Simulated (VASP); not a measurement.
# Y2C (R-3m) in VASP: notebook, part 2 of 2

VASP 6.6.1.

## Step 3: Single point, PBEsol (22.77 Å³/atom)

This run uses another cell than the first one, of 22.77 Å³/atom.

Contents of INCAR:

```
PREC = Accurate ; ENCUT = 600
EDIFF = 1E-6 ; ISMEAR = -1
SIGMA = 0.15 ; LREAL = False
LASPH = True ; NELM = 120
ALGO = Normal ; ISIF = 2
LWAVE = False ; LCHARG = False
GGA = PS ; NBANDS = 20
GGA_COMPAT = False
```

Contents of KPOINTS:

```
Automatic mesh
0
Gamma
  12 12 12
```

Contents of POSCAR:

```
Y2C
1.0
    1.7930488084      1.0352172122      6.1341315005
   -1.7930488084      1.0352172122      6.1341315005
    0.0000000000     -2.0704344244      6.1341315005
Y C
2 1
Direct
    0.2609710682      0.2609710682      0.2609710682
    0.7390289318      0.7390289318      0.7390289318
    0.0000000000      0.0000000000      0.0000000000
```

Potentials or basis: VASP PAW PBE potentials, release 64 (Y_sv, C).

Command:

```bash
> cat potpaw_PBE.64/Y_sv/POTCAR potpaw_PBE.64/C/POTCAR > POTCAR
> mpirun -np 1 vasp_std > vasp.out
```

OUTCAR:

```text
PREC = Accurate
   ENCUT = 600
   EDIFF = 1E-6
   ISMEAR = -1
   LREAL = False
   LASPH = True
   NELM = 120
   ISIF = 2
   GGA = PS

 ion  position               nearest neighbor table
   1  0.261  0.261  0.261-   3 2.46   3 2.46   3 2.46   2 3.37   2 3.37   2 3.37   2 4.04   2 4.04
                             2 4.04
   2  0.739  0.739  0.739-   3 2.46   3 2.46   3 2.46   1 3.37   1 3.37   1 3.37   1 4.04   1 4.04
                             1 4.04
   3  0.000  0.000  0.000-   2 2.46   2 2.46   1 2.46   1 2.46   2 2.46   1 2.46

  LATTYP: Found a trigonal (rhomboedric) cell.
 ALAT       =     6.4741229500
 COS(alpha) =     0.8465904722

  Lattice vectors:

 A1 = (   1.7930488084,   1.0352172122,   6.1341315005)
 A2 = (  -1.7930488084,   1.0352172122,   6.1341315005)
 A3 = (   0.0000000000,  -2.0704344244,   6.1341315005)

Analysis of symmetry for initial positions (statically):
=====================================================================
 Subroutine PRICEL returns:
 Original cell was already a primitive cell.

 Routine SETGRP: Setting up the symmetry group for a
 trigonal (rhombohedral) supercell.

[... 161 lines left out ...]
  ---------------------------------------------------
  ext. energy  EPLUGINS =         0.00000000
  ---------------------------------------------------
  free energy    TOTEN  =       -24.36716036 eV

  energy without entropy =      -24.18502752  energy(sigma->0) =      -24.27609394

 E-fermi :   3.2245     XC(G=0):  -9.9356

 val. band max:        3.2180640508   @ k =   0.4167   0.4167   0.0000
 cond. band min:       3.2277327725   @ k =  -0.4167   0.1667   0.0000
 fundamental gap:      0.0096687216
 Fermi energy:         3.2245117140

 k-point     1 :       0.0000    0.0000    0.0000
  band No.  band energies     occupation
      1     -38.6738      2.00000
      2     -38.5926      2.00000
      3     -19.0884      2.00000
      4     -18.5120      2.00000
      5     -18.5120      2.00000
      6     -18.4351      2.00000
[... 541 lines left out ...]
     19       8.1369      0.00000
     20       8.6699      0.00000

 [... further k-points ...]
[... 5 lines left out ...]
  --------------------------------------------------------------------------------------
  -------------------------------------------------------------------------------------
  Total       -0.5184620     -0.5184620     -0.5166634      0.0000000     -0.0000000      0.0000000
  in kB      -12.1590483    -12.1590483    -12.1168664      0.0000000     -0.0000000      0.0000000
  external PRESSURE =     -12.1449877 kB  Pullay stress =       0.0000000 kB

 VOLUME and BASIS-vectors are now :
 -----------------------------------------------------------------------------
  energy-cutoff  :      600.00
  volume of cell :       68.32
      direct lattice vectors                 reciprocal lattice vectors
     1.793048808  1.035217212  6.134131500     0.278854651  0.160996808  0.054340754
    -1.793048808  1.035217212  6.134131500    -0.278854651  0.160996808  0.054340754
     0.000000000 -2.070434424  6.134131500     0.000000000 -0.321993616  0.054340754

 POSITION                                       TOTAL-FORCE (eV/Angst)
 -----------------------------------------------------------------------------------
      0.00000      0.00000      4.80249         0.000000     -0.000000      0.002641
      0.00000      0.00000     13.59990         0.000000      0.000000     -0.002641
      0.00000      0.00000      0.00000        -0.000000      0.000000      0.000000
 -----------------------------------------------------------------------------------
    total drift:                                0.000000      0.000000     -0.000000

  FREE ENERGIE OF THE ION-ELECTRON SYSTEM (eV)
  ---------------------------------------------------
  free  energy   TOTEN  =       -24.3671603569 eV

  energy  without entropy=      -24.1850275180  energy(sigma->0) =      -24.27609394
```

stdout:

```text
POSCAR found type information on POSCAR Y C
 POSCAR found :  2 types and       3 ions
 scaLAPACK will be used
 -----------------------------------------------------------------------------
|                                                                             |
|                                                                             |
|     You enforced a specific xc type in the INCAR file but a different       |
|     I HOPE YOU KNOW WHAT YOU ARE DOING!                                     |
|                                                                             |
 -----------------------------------------------------------------------------

 LDA part: xc-table for (Slater+PW92), standard interpolation
 POSCAR, INCAR and KPOINTS ok, starting setup
 FFT: planning ... GRIDC
 FFT: planning ... GRID_SOFT
 FFT: planning ... GRID
 WAVECAR not read
 entering main loop
```

Run time: 8.6 min. Hardware: 1 thread of Intel Xeon 6975P-C (Granite Rapids), shared host; peak memory 0.65 GiB.

What came out:

* Free energy: -24.3672 eV
* Pressure: -1.2 GPa
* Band gap on the k mesh: zero (bands 13 and 14 overlap by 0.39 eV)

Forces on the atoms (eV/Å):
```
Y    0.000  0.000  0.003
Y    0.000  0.000 -0.003
C    0.000  0.000  0.000
```

Caveat: the PAW data sets were made with another functional, which shifts forces and pressure a little.

## Step 4: Relaxation of shape and atoms at fixed volume, PBEsol (21.88 Å³/atom)

Contents of INCAR:

```
PREC     = Accurate       # precision mode
ENCUT    = 600            # plane-wave cutoff, eV
EDIFF    = 1E-7           # SCF threshold, eV
ISMEAR   = -1             # smearing method
SIGMA    = 0.15           # smearing width, eV
LREAL    = F              # projectors in reciprocal space
LASPH    = T              # aspherical terms in the spheres
NELM     = 120            # most SCF steps
ALGO     = Normal         # electronic algorithm
ISIF     = 4              # what is computed and relaxed
LWAVE    = F              # write WAVECAR
LCHARG   = F              # write CHGCAR
GGA      = PS             # functional
IBRION   = 2              # ionic algorithm
NSW      = 80             # ionic steps
EDIFFG   = -0.001         # ionic threshold
GGA_COMPAT= F            
NELMIN   = 4
```

Contents of KPOINTS:

```
regular mesh
0
Gamma
  12 12 12
```

Contents of POSCAR:

```
Y2C
1.0
    1.7722000970      1.0231802031      6.0330607315
   -1.7722000970      1.0231802031      6.0330607315
    0.0000000000     -2.0463604061      6.0330607316
Y C
2 1
Direct
    0.2602533921      0.2602533921      0.2602533921
    0.7397466079      0.7397466079      0.7397466079
    0.0000000000      0.0000000000      0.0000000000
```

Command:

```bash
> cat potpaw_PBE.64/Y_sv/POTCAR potpaw_PBE.64/C/POTCAR > POTCAR
> mpirun -np 1 vasp_std > vasp.out
```

It took 26 min on 1 thread of Intel Xeon 6975P-C (Granite Rapids), shared host; peak memory 0.66 GiB.

It converged, with:

| Item | Value |
| --- | --- |
| Free energy | -24.3677 eV |
| Energy gained by relaxing | 0.7 meV/atom |
| Ionic steps | 6 |
| Pressure after relaxing | 1.2 GPa |
| Band gap on the k mesh | zero (bands 13 and 14 overlap by 0.41 eV) |

The path:
| step | energy change (eV) | largest force (eV/Å) | pressure (GPa) | volume (Å³) |
| --- | --- | --- | --- | --- |
| 1 | 0.0000 | 0.1805 | 1.69 | 65.64 |
| 2 | -0.0017 | 0.0239 | 1.30 | 65.64 |
| 3 | -0.0018 | 0.0071 | 1.26 | 65.64 |
| 4 | -0.0021 | 0.0031 | 1.19 | 65.64 |
| 5 | -0.0022 | 0.0001 | 1.15 | 65.64 |
| 6 | -0.0022 | 0.0002 | 1.16 | 65.64 |

Final structure:
```
Y C
1.0
     1.77491    1.02474    6.01468
    -1.77491    1.02474    6.01468
     0.00000   -2.04948    6.01468
Y C
2 1
Direct
  0.25956 0.25956 0.25956
  0.74044 0.74044 0.74044
  0.00000 0.00000 0.00000
```

Levels at points of the mesh, in eV from the Fermi level:
```
           k point  band 11  band 12  band 13  band 14  band 15  band 16
(0.00, 0.00, 0.00)    -1.92    -1.37    -1.37     2.17     2.18     2.18
(0.50, 0.00, 0.00)    -1.57    -1.16    -0.33    -0.05     0.89     3.58
(0.50, 0.50, 0.00)    -1.43    -1.26    -0.53    -0.02     1.46     3.78
(0.50, 0.50, 0.50)    -1.31    -1.31    -0.73     0.99     2.38     2.38
```

Caveat: the PAW data sets were made with another functional, which shifts forces and pressure a little.

## Step 5: The runs side by side

| task | cell | gap on the mesh (eV) | pressure (GPa) |
| --- | --- | --- | --- |
| single point | a = 6.354 Å, angles 32.4°, 3 atoms, atomic positions A | none | 1.2 |
| single point | a = 6.474 Å, angles 32.2°, 3 atoms, atomic positions B | none | -1.2 |
| relaxation of shape and atoms at fixed volume | relaxed from a = 6.371 Å, angles 32.3°, 3 atoms, atomic positions C | none | 1.2 |

Alike in all rows: level PBEsol; potentials or basis VASP PAW PBE potentials, release 64 (Y_sv, C); no spin polarisation; k mesh 12 × 12 × 12; cutoff (eV) 600; smearing fermi-dirac 0.15 eV.

Caveats: the PAW data sets were made with another functional, which shifts forces and pressure a little.

Total energies depend on the potentials used, so only differences within one code and one set of settings carry meaning.
